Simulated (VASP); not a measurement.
# ZrAsRu (P-62m) in VASP: notebook

The runs below take ZrAsRu through single point, with r2SCAN.

Everything below comes from runs of VASP 6.6.1. Logs are shortened: lines on timing, memory, paths and dates and some standing lists are left out, and cuts for length are marked.

## Step 1: The cell of the first run

The structure is hexagonal, space group P-62m (No. 189). Conventional cell: a = 6.718 Å, b = 6.718 Å, c = 4.005 Å, α = 90.00°, β = 90.00°, γ = 120.00°. Zr (site symmetry m2m) has 5 As at 2.80 to 2.84 Å and 6 Ru at 3.03 to 3.16 Å and 4 Zr at 3.49 Å within 3.7 Å. As (site symmetry -62m) has 6 Ru at 2.59 Å and 3 Zr at 2.80 Å within 3.4 Å. Within 3.4 Å of As (site symmetry -6) lie 3 Ru at 2.59 Å and 6 Zr at 2.84 Å. Ru (site symmetry m2m) has 4 As at 2.59 Å and 2 Ru at 2.83 Å and 6 Zr at 3.03 to 3.16 Å within 3.4 Å.

## Step 2: Single point, r2SCAN (17.39 Å³/atom)

Contents of POSCAR:

```
ZrAsRu
1.0
    6.7177210444      0.0000000000      0.0000000000
   -3.3588605222      5.8177170800      0.0000000000
    0.0000000000      0.0000000000      4.0048744397
Zr As Ru
3 3 3
Direct
    0.4173478621      0.4173478621      0.5000000000
    0.5826521379      0.0000000000      0.5000000000
    0.0000000000      0.5826521379      0.5000000000
    0.0000000000      0.0000000000      0.5000000000
    0.6666666667      0.3333333333      0.0000000000
    0.3333333333      0.6666666667      0.0000000000
    0.0000000000      0.2436036583      0.0000000000
    0.2436036583      0.0000000000      0.0000000000
    0.7563963417      0.7563963417      0.0000000000
```

Contents of INCAR.step1:

```
PREC     = Accurate       # precision mode
ENCUT    = 520            # plane-wave cutoff, eV
ISMEAR   = 0              # smearing method
SIGMA    = 0.1            # smearing width, eV
LREAL    = False          # projectors in reciprocal space
LASPH    = True           # aspherical terms in the spheres
NELM     = 80             # most SCF steps
NBANDS   = 56             # bands
GGA      = PE             # functional
ALGO     = Normal         # electronic algorithm
EDIFF    = 1E-4           # SCF threshold, eV
LWAVE    = True           # write WAVECAR
LCHARG   = False          # write CHGCAR
```

Contents of INCAR.step2:

```
PREC     = Accurate       # precision mode
ENCUT    = 520            # plane-wave cutoff, eV
EDIFF    = 1E-6           # SCF threshold, eV
ISMEAR   = 0              # smearing method
SIGMA    = 0.1            # smearing width, eV
LREAL    = False          # projectors in reciprocal space
LASPH    = True           # aspherical terms in the spheres
NELM     = 80             # most SCF steps
ALGO     = Normal         # electronic algorithm
ISIF     = 2              # what is computed and relaxed
LWAVE    = False          # write WAVECAR
LCHARG   = False          # write CHGCAR
METAGGA  = R2SCAN         # meta-GGA
LMIXTAU  = True         
NBANDS   = 56             # bands
ISTART   = 1
```

Contents of KPOINTS:

```
regular mesh
0
Gamma
  6 6 10
```

Potentials or basis: VASP PAW PBE potentials, release 64 (Zr_sv, As, Ru_pv).

Command:

```console
$ cat potpaw_PBE.64/Zr_sv/POTCAR potpaw_PBE.64/As/POTCAR potpaw_PBE.64/Ru_pv/POTCAR > POTCAR
$ cp INCAR.step1 INCAR
$ mpirun -np 1 vasp_std > vasp.out
$ cp INCAR.step2 INCAR
$ mpirun -np 1 vasp_std > vasp.out
```

OUTCAR:

```text
PREC = Accurate
   ENCUT = 520
   EDIFF = 1E-6
   ISMEAR = 0
   LREAL = False
   LASPH = True
   NELM = 80
   ISIF = 2
   METAGGA = R2SCAN
   ISTART = 1

 ion  position               nearest neighbor table
   1  0.417  0.417  0.500-   4 2.80   5 2.84   5 2.84   6 2.84   6 2.84   9 3.03   9 3.03   7 3.16
                             7 3.16   8 3.16   8 3.16   3 3.49   3 3.49   2 3.49   2 3.49
   2  0.583  0.000  0.500-   4 2.80   5 2.84   5 2.84   6 2.84   6 2.84   8 3.03   8 3.03   9 3.16
                             7 3.16   7 3.16   9 3.16   1 3.49   3 3.49   1 3.49   3 3.49
   3  0.000  0.583  0.500-   4 2.80   6 2.84   6 2.84   5 2.84   5 2.84   7 3.03   7 3.03   9 3.16
                             9 3.16   8 3.16   8 3.16   1 3.49   1 3.49   2 3.49   2 3.49
   4  0.000  0.000  0.500-   8 2.59   8 2.59   9 2.59   7 2.59   7 2.59   9 2.59   2 2.80   1 2.80
                             3 2.80
   5  0.667  0.333  0.000-   7 2.59   8 2.59   9 2.59   2 2.84   2 2.84   3 2.84   3 2.84   1 2.84
                             1 2.84
   6  0.333  0.667  0.000-   8 2.59   7 2.59   9 2.59   3 2.84   3 2.84   2 2.84   2 2.84   1 2.84
                             1 2.84
   7  0.000  0.244  0.000-   4 2.59   4 2.59   5 2.59   6 2.59   8 2.83   9 2.83   3 3.03   3 3.03
                             1 3.16   1 3.16   2 3.16   2 3.16
   8  0.244  0.000  0.000-   4 2.59   4 2.59   6 2.59   5 2.59   9 2.83   7 2.83   2 3.03   2 3.03
                             1 3.16   3 3.16   3 3.16   1 3.16
   9  0.756  0.756  0.000-   4 2.59   4 2.59   6 2.59   5 2.59   8 2.83   7 2.83   1 3.03   1 3.03
                             3 3.16   3 3.16   2 3.16   2 3.16

  LATTYP: Found a hexagonal cell.
 ALAT       =     6.7177210444
 C/A-ratio  =     0.5961656361

  Lattice vectors:

 A1 = (   6.7177210444,   0.0000000000,   0.0000000000)
 A2 = (  -3.3588605222,   5.8177170800,   0.0000000000)
 A3 = (   0.0000000000,   0.0000000000,   4.0048744397)

Analysis of symmetry for initial positions (statically):
=====================================================================
 Subroutine PRICEL returns:
 Original cell was already a primitive cell.

 Routine SETGRP: Setting up the symmetry group for a
 hexagonal supercell.

 Subroutine GETGRP returns: Found 12 space group operations
 (whereof 12 operations were pure point group operations)
 out of a pool of 24 trial point group operations.

The static configuration has the point symmetry D_3h.

Analysis of symmetry for dynamics (positions and initial velocities):
=====================================================================
 Subroutine PRICEL returns:
 Original cell was already a primitive cell.

 Routine SETGRP: Setting up the symmetry group for a
 hexagonal supercell.

 Subroutine GETGRP returns: Found 12 space group operations
 (whereof 12 operations were pure point group operations)
 out of a pool of 24 trial point group operations.

The dynamic configuration has the point symmetry D_3h.

 Subroutine INISYM returns: Found 12 space group operations
 (whereof 12 operations are pure point group operations),
 and found     1 'primitive' translations

----------------------------------------------------------------------------------------

                                     Primitive cell

  volume of cell :     156.5177

  direct lattice vectors                    reciprocal lattice vectors
     6.717721044  0.000000000  0.000000000     0.148860007  0.085944365  0.000000000
    -3.358860522  5.817717080  0.000000000     0.000000000  0.171888730  0.000000000
     0.000000000  0.000000000  4.004874440     0.000000000  0.000000000  0.249695718

  length of vectors
     6.717721044  6.717721044  4.004874440     0.171888730  0.171888730  0.249695718

  position of ions in fractional coordinates (direct lattice)
     0.417347862  0.417347862  0.500000000
     0.582652138  0.000000000  0.500000000
     1.000000000  0.582652138  0.500000000
     0.000000000  0.000000000  0.500000000
     0.666666667  0.333333333  0.000000000
     0.333333333  0.666666667  0.000000000
     1.000000000  0.243603658  0.000000000
     0.243603658  0.000000000  0.000000000
     0.756396342  0.756396342  0.000000000

  ion indices of the primitive-cell ions
   primitive index   ion index
                 1           1
                 2           2
                 3           3
                 4           4
                 5           5
                 6           6
                 7           7
                 8           8
                 9           9

----------------------------------------------------------------------------------------

 KPOINTS: regular mesh

Automatic generation of k-mesh.
 Grid dimensions read from file:
 generate k-points for:    6    6   10

 Generating k-lattice:

  Cartesian coordinates                     Fractional coordinates (reciprocal lattice)
     0.024810001  0.014324061  0.000000000     0.166666667  0.000000000  0.000000000
     0.000000000  0.028648122  0.000000000     0.000000000  0.166666667  0.000000000
     0.000000000  0.000000000  0.024969572     0.000000000  0.000000000  0.100000000

  Length of vectors
     0.028648122  0.028648122  0.024969572

  Shift w.r.t. Gamma in fractional coordinates (k-lattice)
     0.000000000  0.000000000  0.000000000

 Subroutine IBZKPT returns following result:
 ===========================================

 Found     42 irreducible k-points:

 Following reciprocal coordinates:
            Coordinates               Weight
  0.000000  0.000000  0.000000      1.000000
  0.166667  0.000000  0.000000      6.000000
  0.333333  0.000000  0.000000      6.000000
  0.500000  0.000000  0.000000      3.000000
  0.166667  0.166667  0.000000      6.000000
  0.333333  0.166667  0.000000     12.000000
[... 16 lines left out ...]
  0.166667  0.000000  0.300000     12.000000
  0.333333  0.000000  0.300000     12.000000
 [... further k-points ...]
   k-points           NKPTS =     42   k-points in BZ     NKDIM =     42   number of bands    NBANDS=     56
   number of dos      NEDOS =    301   number of ions     NIONS =      9
   total plane-waves  NPLWV =  75000
   dimension x,y,z NGX =    50 NGY =   50 NGZ =   30
   dimension x,y,z NGXF=   100 NGYF=  100 NGZF=   60
   ions per type =               3   3   3
   NGX,Y,Z   is equivalent  to a cutoff of  12.37, 12.37, 12.45 a.u.
   NGXF,Y,Z  is equivalent  to a cutoff of  24.75, 24.75, 24.91 a.u.
 SYSTEM =  unknown system
   PREC   = accura    normal or accurate (medium, high low for compatibility)
   ISTART =      1    job   : 0-new  1-cont  2-samecut
   ICHARG =      0    charge: 1-file 2-atom 10-const
   ISPIN  =      1    spin polarized calculation?
   LNONCOLLINEAR =      F non collinear calculations
   LSORBIT =      F    spin-orbit coupling
   LASPH  =      T    aspherical Exc in radial PAW
   ENCUT  =  520.0 eV  38.22 Ry    6.18 a.u.  12.49 12.49  7.45*2*pi/ulx,y,z
   NELM   =     80;   NELMIN=  2; NELMDL=  0     # of ELM steps
   EDIFF  = 0.1E-05   stopping-criterion for ELM
   LREAL  =      F    real-space projection
   EDIFFG = 0.1E-04   stopping-criterion for IOM
   NSW    =      0    number of steps for IOM
   IBRION =     -1    ionic relax: 0-MD 1-quasi-New 2-CG
   NFREE  =      0    steps in history (QN), initial steepest desc. (CG)
   ISIF   =      2    stress and relaxation
   ISYM   =      2    0-nonsym 1-usesym 2-fastsym
   POTIM  = 0.5000    time-step for ionic-motion
   TEBEG  =    0.0;   TEEND  =   0.0 temperature during run
   PSTRESS=    0.0 pullay stress
   NELECT =      93.0000    total number of electrons
   NUPDOWN=      -1.0000    fix difference up-down
   EMIN   =  10.00;   EMAX   =-10.00  energy-range for DOS
   EFERMI =   0.00;   METHOD = LEGACY
   ISMEAR =     0;   SIGMA  =   0.10  broadening in eV -4-tet -1-fermi 0-gaus
   EFERMI_NEDOS =   21; number of points for ismear=-14 and -15
   IALGO  =     38    algorithm
   IMIX   =      4    mixing-type and parameters
     AMIX     =   0.40;   BMIX     =  1.00
     AMIX_MAG =   1.60;   BMIX_MAG =  1.00
  volume/ion in A,a.u.               =      17.39       117.36
  Fermi-wavevector in a.u.,A,eV,Ry     =   1.376305  2.600839 25.772362  1.894215
  Thomas-Fermi vector in A             =   2.501562
   LORBIT       =      0    0 simple, 1 ext, 2 COOP (PROOUT), +10 PAW based schemes
   METAGGA = R2SCAN    functional components
   LHFCALC =     F    Hartree Fock is set to
   AEXX    =    0.0000 exact exchange contribution
   IVDW    =     0    specifies the selected vdW correction
   LEPSILON=     F    determine dielectric tensor
   LRPA    =     F    only Hartree local field effects (RPA)
 non-spin polarized calculation
 Gauss-broadening in eV      SIGMA  =   0.10
  energy-cutoff  :      520.00
  volume of cell :      156.52
 maximum number of plane-waves:      4263
 NGX is ok and might be reduce to    50
   NGX = 25   NGY = 25   NGZ = 15

 number of electron      93.0000004 magnetization

 Free energy of the ion-electron system (eV)
  ---------------------------------------------------
  ext. energy  EPLUGINS =         0.00000000
  ---------------------------------------------------
  free energy    TOTEN  =      -196.93098198 eV

  energy without entropy =     -196.89318806  energy(sigma->0) =     -196.91208502

 E-fermi :  10.0844     XC(G=0): -12.9342

 val. band max:       10.0808618304   @ k =   0.1667   0.1667   0.3000
 cond. band min:      10.0918750957   @ k =   0.1667   0.1667   0.1000
 fundamental gap:      0.0110132652
 Fermi energy:        10.0843571605

 k-point     1 :       0.0000    0.0000    0.0000
  band No.  band energies     occupation
      1     -41.1276      2.00000
      2     -41.1012      2.00000
      3     -41.1012      2.00000
      4     -34.0392      2.00000
      5     -33.8650      2.00000
      6     -33.8650      2.00000
[... 1405 lines left out ...]
     55      12.5720      0.00000
     56      12.7795      0.00000

 [... further k-points ...]

------------------------ aborting loop because EDIFF is reached ----------------------------------------

  FORCE on cell =-STRESS in cart. coord.  units (eV):
  Direction    XX          YY          ZZ          XY          YZ          ZX
  --------------------------------------------------------------------------------------
  -------------------------------------------------------------------------------------
  Total       -9.7693127     -9.7693127     -9.7968006      0.0000000     -0.0000000      0.0000000
  in kB     -100.0025614   -100.0025614   -100.2839392      0.0000000     -0.0000000      0.0000000
  external PRESSURE =    -100.0963540 kB  Pullay stress =       0.0000000 kB

 VOLUME and BASIS-vectors are now :
 -----------------------------------------------------------------------------
  energy-cutoff  :      520.00
  volume of cell :      156.52
      direct lattice vectors                 reciprocal lattice vectors
     6.717721044  0.000000000  0.000000000     0.148860007  0.085944365  0.000000000
    -3.358860522  5.817717080  0.000000000     0.000000000  0.171888730  0.000000000
     0.000000000  0.000000000  4.004874440     0.000000000  0.000000000  0.249695718

 POSITION                                       TOTAL-FORCE (eV/Angst)
 -----------------------------------------------------------------------------------
      1.40181      2.42801      2.00244         0.000364      0.000630     -0.000000
      3.91409      0.00000      2.00244        -0.000727     -0.000000     -0.000000
     -1.95705      3.38971      2.00244         0.000364     -0.000630      0.000000
      0.00000      0.00000      2.00244         0.000000      0.000000      0.000000
      3.35886      1.93924      0.00000         0.000000     -0.000000      0.000000
     -0.00000      3.87848      0.00000         0.000000      0.000000      0.000000
     -0.81823      1.41722      0.00000        -0.007287      0.012621      0.000000
      1.63646      0.00000      0.00000         0.014573      0.000000     -0.000000
      2.54063      4.40050      0.00000        -0.007287     -0.012621      0.000000
 -----------------------------------------------------------------------------------
    total drift:                               -0.000005     -0.000009     -0.000001

  FREE ENERGIE OF THE ION-ELECTRON SYSTEM (eV)
  ---------------------------------------------------
  free  energy   TOTEN  =      -196.9309819786 eV

  energy  without entropy=     -196.8931880636  energy(sigma->0) =     -196.91208502
```

Run time: 20 min. Hardware: 1 thread of Intel Xeon 8259CL, shared host; peak memory 0.49 GiB.

What came out:

```yaml
Free_energy: -196.9310 eV
Pressure: -10.0 GPa
Largest_force: 0.015 eV/Å
Band_gap_on_the_k_mesh: zero (an odd number of electrons rules out a gap without spin polarisation)
```

Forces on the atoms (eV/Å):
```
Zr   0.000  0.001  0.000
Zr  -0.001  0.000  0.000
Zr   0.000 -0.001  0.000
As   0.000  0.000  0.000
As   0.000  0.000  0.000
As   0.000  0.000  0.000
Ru  -0.007  0.013  0.000
Ru   0.015  0.000  0.000
Ru  -0.007 -0.013  0.000
```

Caveat: the cell stands under tension; the PAW data sets were made with another functional, which shifts forces and pressure a little.

## Step 3: Single point, r2SCAN (16.90 Å³/atom)

This run uses another cell than the first one, of 16.90 Å³/atom.

Contents of POSCAR:

```
ZrAsRu
1.0
    6.6540405972      0.0000000000      0.0000000000
   -3.3270202986      5.7625681950      0.0000000000
    0.0000000000      0.0000000000      3.9663707158
Zr As Ru
3 3 3
Direct
    0.4178182514      0.4178182514      0.5000000000
    0.5821817486      0.0000000000      0.5000000000
    0.0000000000      0.5821817486      0.5000000000
    0.0000000000      0.0000000000      0.5000000000
    0.6666666667      0.3333333333      0.0000000000
    0.3333333333      0.6666666667      0.0000000000
    0.0000000000      0.2438854460      0.0000000000
    0.2438854460      0.0000000000      0.0000000000
    0.7561145540      0.7561145540      0.0000000000
```

Contents of INCAR.step1:

```
SYSTEM = ZrAsRu
PREC     = Accurate       ! precision mode
ENCUT    = 520            ! plane-wave cutoff, eV
ISMEAR   = 0              ! smearing method
SIGMA    = 0.1            ! smearing width, eV
LREAL    = .FALSE.        ! projectors in reciprocal space
LASPH    = .TRUE.         ! aspherical terms in the spheres
NELM     = 80             ! most SCF steps
NBANDS   = 56             ! bands
GGA      = PE             ! functional
ALGO     = Normal         ! electronic algorithm
EDIFF    = 1E-4           ! SCF threshold, eV
LWAVE    = .TRUE.         ! write WAVECAR
LCHARG   = .FALSE.        ! write CHGCAR
```

Contents of INCAR.step2:

```
SYSTEM = ZrAsRu
PREC     = Accurate       ! precision mode
ENCUT    = 520            ! plane-wave cutoff, eV
EDIFF    = 1E-6           ! SCF threshold, eV
ISMEAR   = 0              ! smearing method
SIGMA    = 0.1            ! smearing width, eV
LREAL    = .FALSE.        ! projectors in reciprocal space
LASPH    = .TRUE.         ! aspherical terms in the spheres
NELM     = 80             ! most SCF steps
ALGO     = Normal         ! electronic algorithm
ISIF     = 2              ! what is computed and relaxed
LWAVE    = .FALSE.        ! write WAVECAR
LCHARG   = .TRUE.         ! write CHGCAR
METAGGA  = R2SCAN         ! meta-GGA
LMIXTAU  = .TRUE.       
LELF     = .TRUE.         ! ELF
LVHAR    = .TRUE.       
NBANDS   = 56             ! bands
ISTART   = 1
```

Contents of KPOINTS:

```
regular mesh
0
G
  6 6 10
  0 0 0
```

Potentials or basis: VASP PAW PBE potentials, release 64 (Zr_sv, As, Ru_pv).

Command:

```console
$ cat potpaw_PBE.64/Zr_sv/POTCAR potpaw_PBE.64/As/POTCAR potpaw_PBE.64/Ru_pv/POTCAR > POTCAR
$ cp INCAR.step1 INCAR
$ mpirun -np 1 vasp_std > vasp.out
$ cp INCAR.step2 INCAR
$ mpirun -np 1 vasp_std > vasp.out
```

Wall time 14 min (1 thread of Intel Xeon 6975P-C (Granite Rapids), shared host); peak memory 0.48 GiB.

The run converged. Its results:

```yaml
Free_energy: -197.1433 eV
Pressure: -5.3 GPa
Largest_force: 0.017 eV/Å
Band_gap_on_the_k_mesh: zero (an odd number of electrons rules out a gap without spin polarisation)
```

Forces on the atoms (eV/Å):
```
Zr   0.000  0.000  0.000
Zr   0.000  0.000  0.000
Zr   0.000  0.000  0.000
As   0.000  0.000  0.000
As   0.000  0.000  0.000
As   0.000  0.000  0.000
Ru  -0.008  0.014  0.000
Ru   0.017  0.000  0.000
Ru  -0.008 -0.014  0.000
```

Levels at points of the mesh, in eV from the Fermi level:
```
           k point  band 43  band 44  band 45  band 46  band 47  band 48  band 49  band 50  band 51  band 52
(0.00, 0.00, 0.00)    -1.82    -0.58    -0.06    -0.06    -0.03     0.47     0.76     0.88     0.88     1.29
(0.50, 0.00, 0.00)    -1.32    -1.16    -0.46    -0.43    -0.15    -0.05     0.90     1.06     1.48     1.69
(0.00, 0.00, 0.50)    -1.36    -1.36    -1.09    -0.71    -0.71     0.56     1.30     1.30     1.36     1.36
(0.50, 0.00, 0.50)    -1.56    -1.41    -1.33    -1.04    -0.95     0.65     1.07     1.73     1.81     2.07
```

Caveat: the cell stands under tension; the PAW data sets were made with another functional, which shifts forces and pressure a little.
